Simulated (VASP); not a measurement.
# Li2ZnBr4 (Pnma) in VASP: single point with PBEsol

Aim: the single point of Li2ZnBr4 with PBEsol.

Everything below comes from runs of VASP 6.6.1. Logs are shortened: lines on timing, memory, paths and dates and some standing lists are left out, and cuts for length are marked.

### 1 The cell of the first run

It takes space group Pnma (No. 62, orthorhombic). Conventional cell: a = 13.455 Å, b = 7.784 Å, c = 6.387 Å, α = 90.00°, β = 90.00°, γ = 90.00°. Within 3.5 Å of Li (site symmetry -1) lie 6 Br at 2.68 to 2.74 Å and 2 Zn at 3.46 Å. Li (site symmetry m) has 6 Br at 2.67 to 2.79 Å and 1 Zn at 3.53 Å within 3.6 Å. Zn (site symmetry m) has 4 Br at 2.37 to 2.42 Å within 3.1 Å. Within 3.1 Å of Br (site symmetry m) lie 1 Zn at 2.37 Å and 3 Li at 2.68 to 2.75 Å. Br (site symmetry m) has 1 Zn at 2.42 Å and 3 Li at 2.67 to 2.71 Å within 3.2 Å. Within 3.2 Å of Br (site symmetry 1) lie 1 Zn at 2.41 Å and 3 Li at 2.73 to 2.79 Å.

### 2 Single point, PBEsol

Contents of INCAR:

```
SYSTEM = Li2ZnBr4
PREC = Accurate
ENCUT = 520
EDIFF = 1E-6
ISMEAR = -1
SIGMA = 0.01
LREAL = Auto
LASPH = .TRUE.
NELM = 60
ALGO = Normal
ISIF = 2
LWAVE = .FALSE.
LCHARG = .TRUE.
GGA = PS
LVHAR = .TRUE.
NBANDS = 112
KPAR = 4
```

Contents of KPOINTS:

```
Automatic mesh
0
G
  2 4 4
  0 0 0
```

Contents of POSCAR:

```
Li2ZnBr4
1.0
   13.4546820910      0.0000000000      0.0000000000
    0.0000000000      7.7840250472      0.0000000000
    0.0000000000      0.0000000000      6.3872835005
Li Zn Br
8 4 16
Direct
    0.0000000000      0.0000000000      0.0000000000
    0.5000000000      0.0000000000      0.5000000000
    0.0000000000      0.5000000000      0.0000000000
    0.5000000000      0.5000000000      0.5000000000
    0.7351230404      0.7500000000      0.9984701165
    0.7648769596      0.2500000000      0.4984701165
    0.2648769596      0.2500000000      0.0015298835
    0.2351230404      0.7500000000      0.5015298835
    0.9128559537      0.7500000000      0.5913287461
    0.5871440463      0.2500000000      0.0913287461
    0.0871440463      0.2500000000      0.4086712539
    0.4128559537      0.7500000000      0.9086712539
    0.9107294500      0.7500000000      0.2201844857
    0.5892705500      0.2500000000      0.7201844857
    0.0892705500      0.2500000000      0.7798155143
    0.4107294500      0.7500000000      0.2798155143
    0.5759528251      0.7500000000      0.7487682606
    0.9240471749      0.2500000000      0.2487682606
    0.4240471749      0.2500000000      0.2512317394
    0.0759528251      0.7500000000      0.7512317394
    0.8330677657      0.9937421105      0.7534484613
    0.6669322343      0.0062578895      0.2534484613
    0.1669322343      0.4937421105      0.2465515387
    0.3330677657      0.5062578895      0.7465515387
    0.1669322343      0.0062578895      0.2465515387
    0.3330677657      0.9937421105      0.7465515387
    0.8330677657      0.5062578895      0.7534484613
    0.6669322343      0.4937421105      0.2534484613
```

Potentials or basis: VASP PAW PBE potentials, release 64 (Li_sv, Zn, Br).

Launch:

```sh
> cat potpaw_PBE.64/Li_sv/POTCAR potpaw_PBE.64/Zn/POTCAR potpaw_PBE.64/Br/POTCAR > POTCAR
> mpirun -np 4 vasp_std > vasp.out
```

OUTCAR:

```text
SYSTEM = Li2ZnBr4
   PREC = Accurate
   ENCUT = 520
   EDIFF = 1E-6
   ISMEAR = -1
   LREAL = Auto
   LASPH = .TRUE.
   NELM = 60
   ISIF = 2
   GGA = PS

 ion  position               nearest neighbor table
   1  0.000  0.000  0.000-  13 2.68  15 2.68
   2  0.500  0.000  0.500-  14 2.68  16 2.68
   3  0.000  0.500  0.000-  13 2.68  15 2.68
   4  0.500  0.500  0.500-  14 2.68  16 2.68
   5  0.735  0.750  0.998-  17 2.67
   6  0.765  0.250  0.498-  18 2.67
   7  0.265  0.250  0.002-  19 2.67
   8  0.235  0.750  0.502-  20 2.67
   9  0.913  0.750  0.591-  13 2.37  21 2.41  27 2.41  20 2.42
  10  0.587  0.250  0.091-  14 2.37  22 2.41  28 2.41  19 2.42
  11  0.087  0.250  0.409-  15 2.37  23 2.41  25 2.41  18 2.42
  12  0.413  0.750  0.909-  16 2.37  24 2.41  26 2.41  17 2.42
  13  0.911  0.750  0.220-   9 2.37   3 2.68   1 2.68
  14  0.589  0.250  0.720-  10 2.37   4 2.68   2 2.68
  15  0.089  0.250  0.780-  11 2.37   3 2.68   1 2.68
  16  0.411  0.750  0.280-  12 2.37   4 2.68   2 2.68
  17  0.576  0.750  0.749-  12 2.42   5 2.67
  18  0.924  0.250  0.249-  11 2.42   6 2.67
  19  0.424  0.250  0.251-  10 2.42   7 2.67
  20  0.076  0.750  0.751-   9 2.42   8 2.67
  21  0.833  0.994  0.753-   9 2.41
  22  0.667  0.006  0.253-  10 2.41
  23  0.167  0.494  0.247-  11 2.41
  24  0.333  0.506  0.747-  12 2.41
  25  0.167  0.006  0.247-  11 2.41
  26  0.333  0.994  0.747-  12 2.41
  27  0.833  0.506  0.753-   9 2.41
  28  0.667  0.494  0.253-  10 2.41

  LATTYP: Found a simple orthorhombic cell.
 ALAT       =     6.3872835005
 B/A-ratio  =     1.2186753644
 C/A-ratio  =     2.1064795527

  Lattice vectors:

 A1 = (   0.0000000000,   0.0000000000,  -6.3872835005)
 A2 = (   0.0000000000,   7.7840250472,   0.0000000000)
 A3 = (  13.4546820910,   0.0000000000,   0.0000000000)

Analysis of symmetry for initial positions (statically):
=====================================================================
 Subroutine PRICEL returns:
 Original cell was already a primitive cell.

 Routine SETGRP: Setting up the symmetry group for a
 simple orthorhombic supercell.

 Subroutine GETGRP returns: Found  8 space group operations
 (whereof  2 operations were pure point group operations)
 out of a pool of  8 trial point group operations.

The static configuration has the point symmetry S_2 .
 The point group associated with its full space group is D_2h.

Analysis of symmetry for dynamics (positions and initial velocities):
=====================================================================
 Subroutine PRICEL returns:
 Original cell was already a primitive cell.

 Routine SETGRP: Setting up the symmetry group for a
 simple orthorhombic supercell.

 Subroutine GETGRP returns: Found  8 space group operations
 (whereof  2 operations were pure point group operations)
 out of a pool of  8 trial point group operations.

The dynamic configuration has the point symmetry S_2 .
 The point group associated with its full space group is D_2h.

 Subroutine INISYM returns: Found  8 space group operations
 (whereof  2 operations are pure point group operations),
 and found     1 'primitive' translations

----------------------------------------------------------------------------------------

                                     Primitive cell

  volume of cell :     668.9503

  direct lattice vectors                    reciprocal lattice vectors
    13.454682091  0.000000000  0.000000000     0.074323570  0.000000000  0.000000000
     0.000000000  7.784025047  0.000000000     0.000000000  0.128468240  0.000000000
     0.000000000  0.000000000  6.387283500     0.000000000  0.000000000  0.156561080

  length of vectors
    13.454682091  7.784025047  6.387283500     0.074323570  0.128468240  0.156561080

  position of ions in fractional coordinates (direct lattice)
     0.000000000  0.000000000  0.000000000
     0.500000000  0.000000000  0.500000000
     0.000000000  0.500000000  0.000000000
     0.500000000  0.500000000  0.500000000
     0.735123040  0.750000000  0.998470117
     0.764876960  0.250000000  0.498470117
[... 20 lines left out ...]
     0.833067766  0.506257889  0.753448461
     0.666932234  0.493742111  0.253448461

  ion indices of the primitive-cell ions
   primitive index   ion index
                 1           1
                 2           2
                 3           3
                 4           4
                 5           5
                 6           6
[... 20 lines left out ...]
                27          27
                28          28

----------------------------------------------------------------------------------------

 KPOINTS: Automatic mesh

Automatic generation of k-mesh.
 Grid dimensions read from file:
 generate k-points for:    2    4    4

 Generating k-lattice:

  Cartesian coordinates                     Fractional coordinates (reciprocal lattice)
     0.037161785  0.000000000  0.000000000     0.500000000  0.000000000  0.000000000
     0.000000000  0.032117060  0.000000000     0.000000000  0.250000000  0.000000000
     0.000000000  0.000000000  0.039140270     0.000000000  0.000000000  0.250000000

  Length of vectors
     0.037161785  0.032117060  0.039140270

  Shift w.r.t. Gamma in fractional coordinates (k-lattice)
     0.000000000  0.000000000  0.000000000

 Subroutine IBZKPT returns following result:
 ===========================================

 Found     18 irreducible k-points:

 Following reciprocal coordinates:
            Coordinates               Weight
  0.000000  0.000000  0.000000      1.000000
  0.500000  0.000000  0.000000      1.000000
  0.000000  0.250000  0.000000      2.000000
  0.500000  0.250000  0.000000      2.000000
  0.000000  0.500000  0.000000      1.000000
  0.500000  0.500000  0.000000      1.000000
[... 10 lines left out ...]
  0.000000  0.500000  0.500000      1.000000
  0.500000  0.500000  0.500000      1.000000
   k-points           NKPTS =     18   k-points in BZ     NKDIM =     18   number of bands    NBANDS=    112
   number of dos      NEDOS =    301   number of ions     NIONS =     28
   total plane-waves  NPLWV = 288000
   dimension x,y,z NGX =   100 NGY =   60 NGZ =   48
   dimension x,y,z NGXF=   200 NGYF=  120 NGZF=   96
   ions per type =               8   4  16
   NGX,Y,Z   is equivalent  to a cutoff of  12.36, 12.81, 12.49 a.u.
   NGXF,Y,Z  is equivalent  to a cutoff of  24.71, 25.63, 24.99 a.u.
 SYSTEM =  Li2ZnBr4
   PREC   = accura    normal or accurate (medium, high low for compatibility)
   ISTART =      0    job   : 0-new  1-cont  2-samecut
   ICHARG =      2    charge: 1-file 2-atom 10-const
   ISPIN  =      1    spin polarized calculation?
   LNONCOLLINEAR =      F non collinear calculations
   LSORBIT =      F    spin-orbit coupling
   LASPH  =      T    aspherical Exc in radial PAW
   ENCUT  =  520.0 eV  38.22 Ry    6.18 a.u.  25.02 14.47 11.88*2*pi/ulx,y,z
   NELM   =     60;   NELMIN=  2; NELMDL= -5     # of ELM steps
   EDIFF  = 0.1E-05   stopping-criterion for ELM
   LREAL  =      T    real-space projection
   EDIFFG = 0.1E-04   stopping-criterion for IOM
   NSW    =      0    number of steps for IOM
   IBRION =     -1    ionic relax: 0-MD 1-quasi-New 2-CG
   NFREE  =      0    steps in history (QN), initial steepest desc. (CG)
   ISIF   =      2    stress and relaxation
   ISYM   =      2    0-nonsym 1-usesym 2-fastsym
   POTIM  = 0.5000    time-step for ionic-motion
   TEBEG  =    0.0;   TEEND  =   0.0 temperature during run
   PSTRESS=    0.0 pullay stress
   NELECT =     184.0000    total number of electrons
   NUPDOWN=      -1.0000    fix difference up-down
   EMIN   =  10.00;   EMAX   =-10.00  energy-range for DOS
   EFERMI =   0.00;   METHOD = LEGACY
   ISMEAR =    -1;   SIGMA  =   0.01  broadening in eV -4-tet -1-fermi 0-gaus
   EFERMI_NEDOS =   21; number of points for ismear=-14 and -15
   IALGO  =     38    algorithm
   IMIX   =      4    mixing-type and parameters
     AMIX     =   0.40;   BMIX     =  1.00
     AMIX_MAG =   1.60;   BMIX_MAG =  1.00
  volume/ion in A,a.u.               =      23.89       161.22
  Fermi-wavevector in a.u.,A,eV,Ry     =   1.064673  2.011940 15.422587  1.133528
  Thomas-Fermi vector in A             =   2.200199
   LORBIT       =      0    0 simple, 1 ext, 2 COOP (PROOUT), +10 PAW based schemes
   GGA     = PS    functional components
   LHFCALC =     F    Hartree Fock is set to
   AEXX    =    0.0000 exact exchange contribution
   IVDW    =     0    specifies the selected vdW correction
   LEPSILON=     F    determine dielectric tensor
   LRPA    =     F    only Hartree local field effects (RPA)
 non-spin polarized calculation
  energy-cutoff  :      520.00
  volume of cell :      668.95
 maximum number of plane-waves:     18068
   NGX = 51   NGY = 29   NGZ = 23

 number of electron     183.9999911 magnetization

 Free energy of the ion-electron system (eV)
  ---------------------------------------------------
  ext. energy  EPLUGINS =         0.00000000
  ---------------------------------------------------
  free energy    TOTEN  =       -86.85151207 eV

  energy without entropy =      -86.85151207  energy(sigma->0) =      -86.85151207

 E-fermi :   0.0852     XC(G=0):  -8.5867

 val. band max:       -0.1454075906   @ k =   0.0000   0.0000   0.0000
 cond. band min:       3.6368558583   @ k =   0.0000   0.0000   0.0000
 fundamental gap:      3.7822634488
 Fermi energy:         0.0851946420

 k-point     1 :       0.0000    0.0000    0.0000
  band No.  band energies     occupation
      1     -43.9202      2.00000
      2     -43.9202      2.00000
      3     -43.9202      2.00000
      4     -43.9202      2.00000
      5     -43.7536      2.00000
      6     -43.7535      2.00000
[... 96 lines left out ...]
    103       6.4562      0.00000
    104       6.5658      0.00000

 k-point     2 :       0.5000    0.0000    0.0000
  band No.  band energies     occupation
      1     -43.9202      2.00000
      2     -43.9202      2.00000
      3     -43.9202      2.00000
      4     -43.9202      2.00000
      5     -43.7536      2.00000
      6     -43.7536      2.00000
[... 1704 lines left out ...]
 k-point    18 :       0.5000    0.5000    0.5000
  band No.  band energies     occupation
      1     -43.9202      2.00000
      2     -43.9202      2.00000
      3     -43.9202      2.00000
      4     -43.9202      2.00000
      5     -43.7534      2.00000
      6     -43.7534      2.00000
[... 96 lines left out ...]
    103       6.3015      0.00000
    104       6.3015      0.00000
 [bands above 104 left out]

------------------------ aborting loop because EDIFF is reached ----------------------------------------

  FORCE on cell =-STRESS in cart. coord.  units (eV):
  Direction    XX          YY          ZZ          XY          YZ          ZX
  --------------------------------------------------------------------------------------
  -------------------------------------------------------------------------------------
  Total        0.1204303      0.2144737      0.2557737      0.0000000     -0.0000000      0.0000000
  in kB        0.2884379      0.5136777      0.6125938      0.0000000     -0.0000000      0.0000000
  external PRESSURE =       0.4715698 kB  Pullay stress =       0.0000000 kB

 VOLUME and BASIS-vectors are now :
 -----------------------------------------------------------------------------
  energy-cutoff  :      520.00
  volume of cell :      668.95
      direct lattice vectors                 reciprocal lattice vectors
    13.454682091  0.000000000  0.000000000     0.074323570  0.000000000  0.000000000
     0.000000000  7.784025047  0.000000000     0.000000000  0.128468240  0.000000000
     0.000000000  0.000000000  6.387283500     0.000000000  0.000000000  0.156561080

 POSITION                                       TOTAL-FORCE (eV/Angst)
 -----------------------------------------------------------------------------------
      0.00000      0.00000      0.00000        -0.000000      0.000000     -0.000000
      6.72734      0.00000      3.19364        -0.000000      0.000000     -0.000000
      0.00000      3.89201      0.00000        -0.000000      0.000000     -0.000000
      6.72734      3.89201      3.19364        -0.000000      0.000000     -0.000000
      9.89085      5.83802      6.37751         0.000914      0.000000      0.004011
     10.29118      1.94601      3.18387        -0.000914      0.000000      0.004011
[... 20 lines left out ...]
     11.20866      3.94072      4.81249        -0.013374     -0.020535      0.010959
      8.97336      3.84330      1.61885         0.013374      0.020535      0.010959
 -----------------------------------------------------------------------------------
    total drift:                               -0.000000     -0.000000      0.000000

  FREE ENERGIE OF THE ION-ELECTRON SYSTEM (eV)
  ---------------------------------------------------
  free  energy   TOTEN  =       -86.8515120722 eV

  energy  without entropy=      -86.8515120722  energy(sigma->0) =      -86.85151207
```

It took 10 min on 4 MPI ranks of AMD EPYC 7R43 (Zen 3), shared host; peak memory 1.1 GiB.

What came out:

| Item | Value |
| --- | --- |
| Free energy | -86.8515 eV |
| Largest force | 0.032 eV/Å |
| Band gap on the k mesh | 3.78 eV |

Forces in eV/Å, atoms in the order of the input:
```
Li   0.000  0.000  0.000
Li   0.000  0.000  0.000
Li   0.000  0.000  0.000
Li   0.000  0.000  0.000
Li   0.001  0.000  0.004
Li  -0.001  0.000  0.004
Li  -0.001  0.000 -0.004
Li   0.001  0.000 -0.004
Zn   0.006  0.000  0.003
Zn  -0.006  0.000  0.003
Zn  -0.006  0.000 -0.003
Zn   0.006  0.000 -0.003
Br   0.006  0.000 -0.031
Br  -0.006  0.000 -0.031
Br  -0.006  0.000  0.031
Br   0.006  0.000  0.031
Br   0.012  0.000 -0.003
Br  -0.012  0.000 -0.003
Br  -0.012  0.000  0.003
Br   0.012  0.000  0.003
Br  -0.013  0.021  0.011
Br   0.013 -0.021  0.011
Br   0.013  0.021 -0.011
Br  -0.013 -0.021 -0.011
Br   0.013 -0.021 -0.011
Br  -0.013  0.021 -0.011
Br  -0.013 -0.021  0.011
Br   0.013  0.021  0.011
```

Caveat: the cutoff is under 1.25 times the usual one of these potentials, so pressure, stress and relaxed cells hold a basis-set (Pulay) error; the PAW data sets were made with another functional, which shifts forces and pressure a little. A k mesh can miss the band edges.
